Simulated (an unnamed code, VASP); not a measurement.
# Cross-check of AgBr between VASP and the unnamed code

Wanted: the spread between two codes on one cell, functional and k mesh. The cell is taken from a series of runs on this material, whose earlier steps may have relaxed, scaled, displaced or heated it; both programs get it as it stands.

Program: the unnamed code. Level of theory: plane waves, with VASP 6.6.1 beside it; LDA. Results are calculated unless marked as measured.

**1. Starting point**

Symmetry: F-43m, No. 216, cubic system. The conventional cell has a = 6.029 Å, b = 6.029 Å, c = 6.029 Å, α = 90.00°, β = 90.00°, γ = 90.00°. Nearest to Ag lie 4 Br at 2.61 Å. Nearest to Br lie 4 Ag at 2.61 Å. Farther neighbours and most contacts between anions are not listed.

**2. VASP: relaxation of cell and atoms, LDA**

The relaxed volume is the usual yardstick between codes: in a stiff, nearly cubic crystal its relative difference is about their pressure difference at one cell divided by the bulk modulus.

Lines of VASP's logs that name or quote its potential files are left out.

INCAR

```
SYSTEM = AgBr
ALGO = Normal ; EDIFF = 1E-7
EDIFFG = -0.005 ; ENCUT = 600
GGA = CA ; IBRION = 2
ISIF = 3 ; ISMEAR = 0
LASPH = .TRUE. ; LCHARG = .FALSE.
LREAL = .FALSE. ; LWAVE = .FALSE.
NELM = 60 ; NSW = 100
PREC = Accurate ; SIGMA = 0.02
```

POSCAR

```
AgBr
1.0
    0.0000000000      3.0143333391      3.0143333391
    3.0143333391      0.0000000000      3.0143333391
    3.0143333391      3.0143333391      0.0000000000
Ag Br
1 1
Direct
    0.0000000000      0.0000000000      0.0000000000
    0.2500000000      0.2500000000      0.2500000000
```

KPOINTS

```
k-points
0
G
  8 8 8
  0 0 0
```

Potentials, in the order of the species: Ag and Br (LDA family, release 64).

On the command line:

```
> mpirun -np 1 vasp_std > vasp.out
```

Numbers of over 12 decimals in the logs are rounded to 6 here.

Log:

```text
[banner, memory and clock lines left out]
POSCAR found type information on POSCAR AgBr
 POSCAR found :  2 types and       2 ions
 LDA part: xc-table for (Slater(with rela. corr.)+CA(PZ))
 , standard interpolation
 POSCAR, INCAR and KPOINTS ok, starting setup
 FFT: planning ... GRIDC
 FFT: planning ... GRID_SOFT
 FFT: planning ... GRID
 WAVECAR not read
 entering main loop
N       E                     dE             d eps       ncg     rms          rms(c)
DAV:   1     0.114159478880E+03    0.11416E+03   -0.92104E+03   754   0.136E+03
DAV:   2    -0.104097099263E+01   -0.11520E+03   -0.10898E+03   867   0.263E+02
DAV:   3    -0.641986911186E+01   -0.53789E+01   -0.53526E+01   889   0.591E+01
DAV:   4    -0.646507404767E+01   -0.45205E-01   -0.45195E-01   849   0.604E+00
DAV:   5    -0.646553551600E+01   -0.46147E-03   -0.46146E-03   874   0.598E-01    0.674E+00
DAV:   6    -0.635803332547E+01    0.10750E+00   -0.30035E-01   779   0.822E+00    0.474E+00
DAV:   7    -0.635192804564E+01    0.61053E-02   -0.59571E-02   774   0.179E+00    0.175E+00
DAV:   8    -0.635008982001E+01    0.18382E-02   -0.27269E-03   839   0.640E-01    0.240E-01
DAV:   9    -0.634999505506E+01    0.94765E-04   -0.55582E-04   799   0.292E-01    0.335E-02
DAV:  10    -0.634999950596E+01   -0.44509E-05   -0.11210E-05   839   0.451E-02    0.142E-02
DAV:  11    -0.635000223664E+01   -0.27307E-05   -0.44027E-06   779   0.188E-02    0.521E-03
DAV:  12    -0.635000191144E+01    0.32520E-06   -0.59636E-07   834   0.105E-02    0.211E-03
DAV:  13    -0.635000193132E+01   -0.19871E-07   -0.23008E-07   769   0.325E-03
   1 F= -.63500019E+01 E0= -.63500019E+01  d E =-.635000E+01
       N       E                     dE             d eps       ncg     rms          rms(c)
DAV:   1    -0.635050646783E+01   -0.50456E-03   -0.83052E-03   754   0.105E+00    0.144E-01
DAV:   2    -0.635004836063E+01    0.45811E-03   -0.14150E-03   754   0.513E-01    0.511E-02
DAV:   3    -0.635002322329E+01    0.25137E-04   -0.68780E-05   774   0.622E-02    0.346E-02
DAV:   4    -0.635001977753E+01    0.34458E-05   -0.81551E-06   779   0.267E-02    0.879E-03
DAV:   5    -0.635001961730E+01    0.16023E-06   -0.27219E-06   834   0.284E-02    0.392E-03
DAV:   6    -0.635001949754E+01    0.11976E-06   -0.76428E-07   779   0.127E-02    0.513E-04
DAV:   7    -0.635001949604E+01    0.14977E-08   -0.30755E-08   392   0.192E-03
   2 F= -.63500195E+01 E0= -.63500195E+01  d E =-.175647E-04
[... lines that VASP prints between these steps are left out, but for these:]
 reached required accuracy - stopping structural energy minimisation
```

Parts of OUTCAR (step 2):

```text
 ion  position               nearest neighbor table
   1  0.000  0.000  0.000-   2 2.61   2 2.61   2 2.61   2 2.61
   2  0.250  0.250  0.250-   1 2.61   1 2.61   1 2.61   1 2.61

----------------------------------------------------------------------------------------

  volume of cell :      54.7777

  direct lattice vectors                    reciprocal lattice vectors
     0.000000000  3.014333339  3.014333339    -0.165874156  0.165874156  0.165874156
     3.014333339  0.000000000  3.014333339     0.165874156 -0.165874156  0.165874156
     3.014333339  3.014333339  0.000000000     0.165874156  0.165874156 -0.165874156

 Following reciprocal coordinates:
            Coordinates               Weight
  0.000000  0.000000  0.000000      1.000000
  0.125000  0.000000  0.000000      8.000000
  0.250000  0.000000  0.000000      8.000000
  0.375000  0.000000  0.000000      8.000000
  0.500000  0.000000  0.000000      4.000000
  0.125000  0.125000  0.000000      6.000000
  0.250000  0.125000  0.000000     24.000000
  0.375000  0.125000  0.000000     24.000000
  0.500000  0.125000  0.000000     24.000000
 -0.375000  0.125000  0.000000     24.000000
 -0.250000  0.125000  0.000000     24.000000
 -0.125000  0.125000  0.000000     12.000000
  0.250000  0.250000  0.000000      6.000000
  0.375000  0.250000  0.000000     24.000000
  0.500000  0.250000  0.000000     24.000000
 -0.375000  0.250000  0.000000     24.000000
 -0.250000  0.250000  0.000000     12.000000
  0.375000  0.375000  0.000000      6.000000
  0.500000  0.375000  0.000000     24.000000
 -0.375000  0.375000  0.000000     12.000000
  0.500000  0.500000  0.000000      3.000000
  0.375000  0.250000  0.125000     24.000000
  0.500000  0.250000  0.125000     48.000000
 -0.375000  0.250000  0.125000     24.000000
 [... further k-points ...]
   k-points           NKPTS =     29   k-points in BZ     NKDIM =     29   number of bands    NBANDS=     13
   number of dos      NEDOS =    301   number of ions     NIONS =      2
[...]
2      -2.4032      2.00000
      3      -2.1676      2.00000
      4      -2.1151      2.00000
      5      -0.5719      2.00000
      6      -0.5307      2.00000
      7      -0.2215      2.00000
      8       1.1652      2.00000
      9       1.5540      2.00000
     10       5.7302      0.00000
     11       8.7268      0.00000
     12       9.3800      0.00000
     13       9.9332      0.00000

 k-point    11 :      -0.2500    0.1250    0.0000
  band No.  band energies     occupation
      1     -12.8033      2.00000
      2      -2.4750      2.00000
      3      -2.1937      2.00000
      4      -2.1897      2.00000
      5      -0.6229      2.00000
      6      -0.5325      2.00000
      7       0.4122      2.00000
      8       1.3294      2.00000
      9       1.8620      2.00000
     10       5.2917      0.00000
     11       8.4690      0.00000
     12       9.2991      0.00000
     13       9.8848      0.00000

 k-point    12 :      -0.1250    0.1250    0.0000
  band No.  band energies     occupation
      1     -12.8879      2.00000
      2      -2.4593      2.00000
      3      -2.2735      2.00000
      4      -2.2538      2.00000
      5      -0.6211      2.00000
      6      -0.5631      2.00000
      7       1.1581      2.00000
      8       1.7291      2.00000
      9       2.1172      2.00000
     10       4.4106      0.00000
     11       8.5197      0.00000
     12       9.5140      0.00000
     13       9.6196      0.00000

 k-point    13 :       0.2500    0.2500    0.0000
  band No.  band energies     occupation
      1     -12.8160      2.00000
      2      -2.6247      2.00000
      3      -2.1135      2.00000
      4      -2.1135      2.00000
      5      -0.6928      2.00000
      6      -0.5077      2.00000
      7       0.9708      2.00000
      8       1.3851      2.00000
      9       1.3851      2.00000
     10       5.2700      0.00000
     11       7.5887      0.00000
     12      10.5138      0.00000
     13      10.5138      0.00000

 [... further k-points ...]

------------------------ aborting loop because EDIFF is reached ----------------------------------------

  FORCE on cell =-STRESS in cart. coord.  units (eV):
  Direction    XX          YY          ZZ          XY          YZ          ZX
  --------------------------------------------------------------------------------------
  augment    80.36678    80.36678    80.36678    -0.00000    -0.00000    -0.00000
  -------------------------------------------------------------------------------------
  Total       -0.0004725     -0.0004725     -0.0004725     -0.0000000      0.0000000      0.0000000
  in kB       -0.0137995     -0.0137995     -0.0137995     -0.0000000      0.0000000      0.0000000
  external PRESSURE =      -0.0137995 kB  Pullay stress =       0.0000000 kB

 VOLUME and BASIS-vectors are now :
 -----------------------------------------------------------------------------
  energy-cutoff  :      600.00
  volume of cell :       54.86
      direct lattice vectors                 reciprocal lattice vectors
     0.000000000  3.015925886  3.015925886    -0.165786567  0.165786567  0.165786567
     3.015925886  0.000000000  3.015925886     0.165786567 -0.165786567  0.165786567
     3.015925886  3.015925886  0.000000000     0.165786567  0.165786567 -0.165786567

 POSITION                                       TOTAL-FORCE (eV/Angst)
 -----------------------------------------------------------------------------------
      0.00000      0.00000      0.00000        -0.000000      0.000000     -0.000000
      1.50796      1.50796      1.50796         0.000000     -0.000000      0.000000
 -----------------------------------------------------------------------------------
    total drift:                                0.000000      0.000000      0.000000

  FREE ENERGIE OF THE ION-ELECTRON SYSTEM (eV)
  ---------------------------------------------------
  free  energy   TOTEN  =        -6.3500194960 eV

  energy  without entropy=       -6.3500194960  energy(sigma->0) =       -6.35001950

 reached required accuracy - stopping structural energy minimisation

[... 11 further parts left out ...]
```

CONTCAR:

```
AgBr
   1.00000000000000
     0.0000000000000000    3.0159258855569719    3.0159258855569719
     3.0159258855569719    0.0000000000000000    3.0159258855569719
     3.0159258855569719    3.0159258855569719    0.0000000000000000
  Ag              Br
     1     1
Direct
     0.0000000000000000    0.0000000000000000    0.0000000000000000
     0.2500000000000000    0.2500000000000000    0.2500000000000000
```

**3. The unnamed code: relaxation of cell and atoms, LDA**

The unnamed code runs on its default PAW (the set named soft_2) files.

The same cell, functional (in two slightly different forms), mesh and smearing now go to the unnamed code, which takes its cutoff from its data sets.

input.yaml

```yaml
crystal:
  lattice:
    - [0.0, 3.0143333391, 3.0143333391]
    - [3.0143333391, 0.0, 3.0143333391]
    - [3.0143333391, 3.0143333391, 0.0]
  atoms:
    - { symbol: Ag, position: [0.0, 0.0, 0.0] }
    - { symbol: Br, position: [0.25, 0.25, 0.25] }
kpoints:
  mp_grid: { grid: [8, 8, 8] }
hamiltonian:
  xc: lda
scf:
  occupations: { method: gaussian, width: 0.02 }
output:
  forces: true
  stress: true
  eigenvalues: true
  write_density: true
  write_potential: true
  elf: true
  volumetric_format: npy
relax:
  adjacent_minimum: "off"
  f_tol: 0.005
  max_steps: 80
  cell: { stress_tol: 0.05 }
```

On the command line:

```
> dft run input.yaml --threads 2 --pin off --max-ram 5120MiB --backend cpu --events-out ev --progress --plain --runs-dir out
```

Log:

```text
Engine: dft, aarch64-unknown-linux-gnu
Pseudopotentials: kind: paw
Pseudopotential: Ag, paw, valence charge 19, recommended cutoff 420 eV (normal), Ag.paw
Pseudopotential: Br, paw, valence charge 7, recommended cutoff 420 eV (normal), Br.paw
Functional definition: SPW92
  exchange = slater_x
  correlation = pw_c
Crystal: 2 atoms, lattice volume = 54.778 Å³
Basis set: ecut = 420 eV, 1067 PW (Γ)
Bands: 17, of which v1, the nominal top of the filled ones, is band 13 counted from 1 (12 counted from 0)
Symmetry: 24 space group operations
Space group: F-43m (ITA 216), of the structure as read, at distance tolerance 3.8e-5 Å
k-points: 29 of 512 (time reversal used)
Non-local potential: Ag, projectors of the file, l = 0: 3, l = 1: 2, l = 2: 2, l = 3: 1
Non-local potential: Br, projectors of the file, l = 0: 2, l = 1: 2, l = 2: 2
PAW form: soft (Blöchl's): semilocal exchange-correlation on the pseudo side does not see the compensation charge
PAW frozen core: Ag, regenerated for the run's functional, and the local potential with it (the file was generated under x = pbe(κ = 0.804, μ = 0.219515), c = pbe(β = 0.066725))
PAW frozen core: Br, regenerated for the run's functional, and the local potential with it (the file was generated under x = pbe(κ = 0.804, μ = 0.219515), c = pbe(β = 0.066725))
PAW one-centre angular grid: Ag, 590 points (default); XC on 64 Gauss nodes
PAW one-centre angular grid: Br, 110 points (default); XC on 64 Gauss nodes
Initial density: superposition of atomic densities (neutral atoms: chi_scale 0, normalization atom), corrected by the library's trained network
Initial wavefunctions: pseudopotential atomic-orbital guess
Functional: x = slater, c = lda
SCF iter   1: F=—  HF=-10152.419927 eV  |F-HF|=—  |Δ(HF+E_count)|=         —  Δρ=8.50e-3  dr2=3.41e-2  ethr=1.77e-3  ⟨swp⟩=5.9  Hψ=2552  notcnv=0
preconditioner: auto → none  [insulator: Δε(μ)=0.569 eV  Ē_g=10.482 eV  σ=0.020 eV  W_gap=1.00  n_scr=14 (ndim 8)  ℏωp=21.3 eV  f_vac=0.161  D(μ)=0.00/eV (n_scr^D=0)  ε∞_Penn≈5.1]
SCF iter   2: F=—  HF=-10152.413650 eV  |F-HF|=—  |Δ(HF+E_count)|=   6.28e-3  Δρ=4.49e-3  dr2=7.93e-3  ethr=1.31e-4  ⟨swp⟩=2.6  Hψ=1141  notcnv=0
SCF iter   3: F=—  HF=-10152.411423 eV  |F-HF|=—  |Δ(HF+E_count)|=   2.23e-3  Δρ=1.74e-3  dr2=7.62e-4  ethr=3.05e-5  ⟨swp⟩=2.7  Hψ=903  notcnv=0
SCF iter   4: F=—  HF=-10152.411273 eV  |F-HF|=—  |Δ(HF+E_count)|=   1.50e-4  Δρ=4.03e-4  dr2=5.73e-5  ethr=2.93e-6  ⟨swp⟩=2.1  Hψ=759  notcnv=0
SCF iter   5: F=—  HF=-10152.411240 eV  |F-HF|=—  |Δ(HF+E_count)|=   3.32e-5  Δρ=3.68e-5  dr2=3.25e-7  ethr=2.20e-7  ⟨swp⟩=2.2  Hψ=717  notcnv=0
SCF iter   6: F=-10152.411240 eV  HF=-10152.411240 eV  |F-HF|=2.96e-9  |Δ(HF+E_count)|=   7.08e-8  Δρ=5.03e-6  dr2=9.87e-9  ethr=3.85e-10  ⟨swp⟩=10.5  Hψ=3724  notcnv=0
SCF 1 converged in 6 iterations: F = -10152.411240 eV  dr2 = 9.87e-9
  greatest PAW one-centre occupation: 1.002 electrons in one spin orbital (limit 2), on the Ag atom at site 0 (counted from 0), in its partial waves of l = 0
relax step   1: F+E_penalty+E_count = -10152.41124002 eV  Δ(F+E_penalty+E_count) = +0.000e0 eV  max|allowed force component| = 1.568e-16 eV/Å  Δτ_max = 0.0000 Å  P = +0.004 GPa  Ω = 54.778 Å³  (6 SCF iters, dr2 threshold 1.00e-7 eV, accepted)
Initial density: handed on by an earlier stage of this run
Initial wavefunctions: pseudopotential atomic-orbital guess (no wavefunctions were taken with the density)
iter 1 solved again at ethr=1.69e-7 eV; its pass at ethr=3.10e-3 eV (dr2=4.39e-5 eV) is discarded
SCF iter   1: F=—  HF=-10152.411239 eV  |F-HF|=—  |Δ(HF+E_count)|=         —  Δρ=4.82e-6  dr2=9.17e-9  ethr=1.69e-7  ⟨swp⟩=4.4  Hψ=4121  notcnv=0
eigensolver tolerance schedule: the retry pair's looser diagonalisation over-reported the residual by 4785.38 of it (diagonalisation noise at 0.35 of the residual, at the tolerance the schedule requests for it); recorded, not acted on — ethr = c·dr2/N_el stays at c = 1.0e-1
preconditioner: auto → none  [insulator: Δε(μ)=0.676 eV  Ē_g=10.571 eV  σ=0.020 eV  W_gap=1.00  n_scr=14 (ndim 8)  ℏωp=21.3 eV  f_vac=0.147  D(μ)=0.00/eV (n_scr^D=0)  ε∞_Penn≈5.1]
SCF iter   2: F=—  HF=-10152.411240 eV  |F-HF|=—  |Δ(HF+E_count)|=   9.26e-7  Δρ=2.26e-6  dr2=1.36e-9  ethr=3.53e-11  ⟨swp⟩=3.4  Hψ=1052  notcnv=0
SCF iter   3: F=—  HF=-10152.411240 eV  |F-HF|=—  |Δ(HF+E_count)|=  3.60e-10  Δρ=6.36e-7  dr2=1.73e-10  ethr=5.22e-12  ⟨swp⟩=2.2  Hψ=734  notcnv=0
SCF iter   4: F=—  HF=-10152.411240 eV  |F-HF|=—  |Δ(HF+E_count)|=  4.37e-11  Δρ=3.24e-7  dr2=6.26e-11  ethr=1.00e-12  ⟨swp⟩=2.1  Hψ=717  notcnv=0
SCF iter   5: F=-10152.411240 eV  HF=-10152.411240 eV  |F-HF|=0.00e0  |Δ(HF+E_count)|=  1.46e-11  Δρ=6.41e-8  dr2=1.35e-12  ethr=1.00e-12  ⟨swp⟩=5.0  Hψ=2365  notcnv=0
SCF 2 converged in 5 iterations: F = -10152.411240 eV  dr2 = 1.35e-12
relax step   2: F+E_penalty+E_count = -10152.41124003 eV  Δ(F+E_penalty+E_count) = -2.336e-9 eV  max|allowed force component| = 1.573e-16 eV/Å  Δτ_max = 0.0000 Å  P = +0.004 GPa  Ω = 54.778 Å³  stress off target by 3.60e-3 GPa  SCF on the basis re-selected at this cell (its energy is not comparable with the rows above)  (5 SCF iters)
basis re-selected at this cell: Δ(F+E_penalty+E_count) = -2.336e-9 eV, ΔP = +0.000 GPa vs the last step (what re-selecting the basis moved, of the pressure what is left beyond the Pulay correction that the steps carried, after the strain that the cell walked since its last selection, with what the two solves' SCF thresholds leave and, on support functions, any second-order correction that the steps lacked; it is no m [...]
SCF converged after 5 iterations
Free energy (F): -10152.411240 eV
Harris-Foulkes:  -10152.411240 eV  (|F-HF|=0.00e0)
Internal energy: -10152.411240 eV  (E = F + TS)
E sigma→0 (E₀):  -10152.411240 eV
Fermi energy:    6.423103 eV
--- Per-component energies (eV) ---
  E_band       = -421.851460
  E_kinetic    = 662.739443
  E_local      = -3721.646527  (includes V_loc(G=0)·N_el)
  E_nonlocal   = 160.929925
  E_hartree    = 1621.551323
  E_xc         = -443.484064
  E_vxc        = -337.679714  (∫ρ·V_xc dr)
  E_paw        = -5933.707779  (= ΣΔE_a)
  E_vpaw       = -429.297464  (= ΣTr[D̂ρ^β])
  E_aug_tail   = 0.000248  (compensation charges beyond the density's cutoff)
  E_ewald      = -2499.725128
  E_core_change = 0.931319  (= ΣΔE_core)
  E_smearing   = -0.000000  (= −TS)
  E_closure    = 0.000000  (closes the sum)
  Σ components = -10152.411240   (vs F -10152.411240, Δ=0.00e0)
--- Forces (eV/Å), atoms counted from 1 ---
  atom   1  Ag     0.00000000     0.00000000     0.00000000
  atom   2  Br    -0.00000000     0.00000000    -0.00000000
  max |Σ_I F_I| component: 3.15e-16 eV/Å
--- Stress (GPa, compression-positive) ---
        0.003595       0.000000      -0.000000
        0.000000       0.003595       0.000000
       -0.000000       0.000000       0.003595
  P = ⅓ Tr σ = 0.0036 GPa (0.036 kbar)
--- Band table (eV; the first three rows and the last of 29) ---
  k-point 0: bands = [... 9 lower, 3.2231, 6.0846, 6.0846, 6.0846, 6.7610, 13.0502, 13.0502, 13.0502]
  k-point 1: bands = [... 9 lower, 3.2176, 5.4091, 5.9790, 5.9790, 7.4795, 12.6489, 13.2248, 13.2248]
  k-point 2: bands = [... 9 lower, 3.2211, 4.4998, 5.7206, 5.7206, 8.3992, 12.2758, 13.5068, 13.5068]
  k-point 28: bands = [... 9 lower, 3.4794, 3.6200, 3.7370, 4.6211, 11.4694, 11.6216, 13.0984, 13.9359]
--- Relaxed structure (1 steps of the walk, 1 accepted, 1 SCFs on fresh bases) ---
  F+E_penalty+E_count = -10152.41124003 eV   max|allowed force component| = 1.573e-16 eV/Å   (the final SCF, on the basis selected at the relaxed cell)
  cell:  # Å, volume = 54.7777 Å³
    - [0.0, 3.0143333391, 3.0143333391]
    - [3.0143333391, 0.0, 3.0143333391]
    - [3.0143333391, 3.0143333391, 0.0]
  atoms:
    - { symbol: Ag, position: [0.0, 0.0, 0.0] }
    - { symbol: Br, position: [0.25, 0.25, 0.25] }
```

It took 3 s on 2 threads of Arm Neoverse V2, shared host; peak memory 0.32 GiB.

**4. Side by side**

Known differences besides the potentials themselves: the two LDA forms differ slightly; the data sets hold 26 valence electrons in the unnamed code (on its default PAW (the set named soft_2) files) and 18 in VASP; the cutoff is 420 eV in the unnamed code and 600 eV in VASP; VASP's log shows a relativistic correction to its local exchange, the unnamed code's none; the unnamed code adds a Pulay correction to the stress that steers its cell, VASP none. Total energies have different zeros and are not compared.

Compared:

```
                                         quantity  unnamed  VASP  difference
                                      volume (Å³)   54.78  54.86     -0.16 %
edge a after relaxation, in the typed setting (Å)   4.263  4.265     -0.05 %
```

**5. Results**

```yaml
difference_in_volume_relaxation_of_cell_and_atoms_lda: -0.16 %
```

What this shows: The difference in volume is -0.16 % (relaxation of cell and atoms, LDA), within the 1.2 % picked in this series as the mark of a large difference, as far as the stopping tolerances let one tell. The data sets hold unlike numbers of valence electrons (26 in the unnamed code and 18 in VASP), so part of the differences may come from the potentials. Such differences can come from data sets, numerical settings and the points named under the comparisons, not from the functional's error against experiment.

[Lines on the potential files, build, host, timing and source positions are cut from VASP's logs without a mark.]

[Logs are printed without paths, hosts, clocks, repeated set-up lines and the standing remarks that a program may print on its own settings, such as how far it seeks lower states.]

[Hosts, paths, dates, database ids (printed as entryN), source tags and the programs' standing remarks are cut or masked in the printed files.]

[VASP runs that did not converge can be left out without a line of their own.]
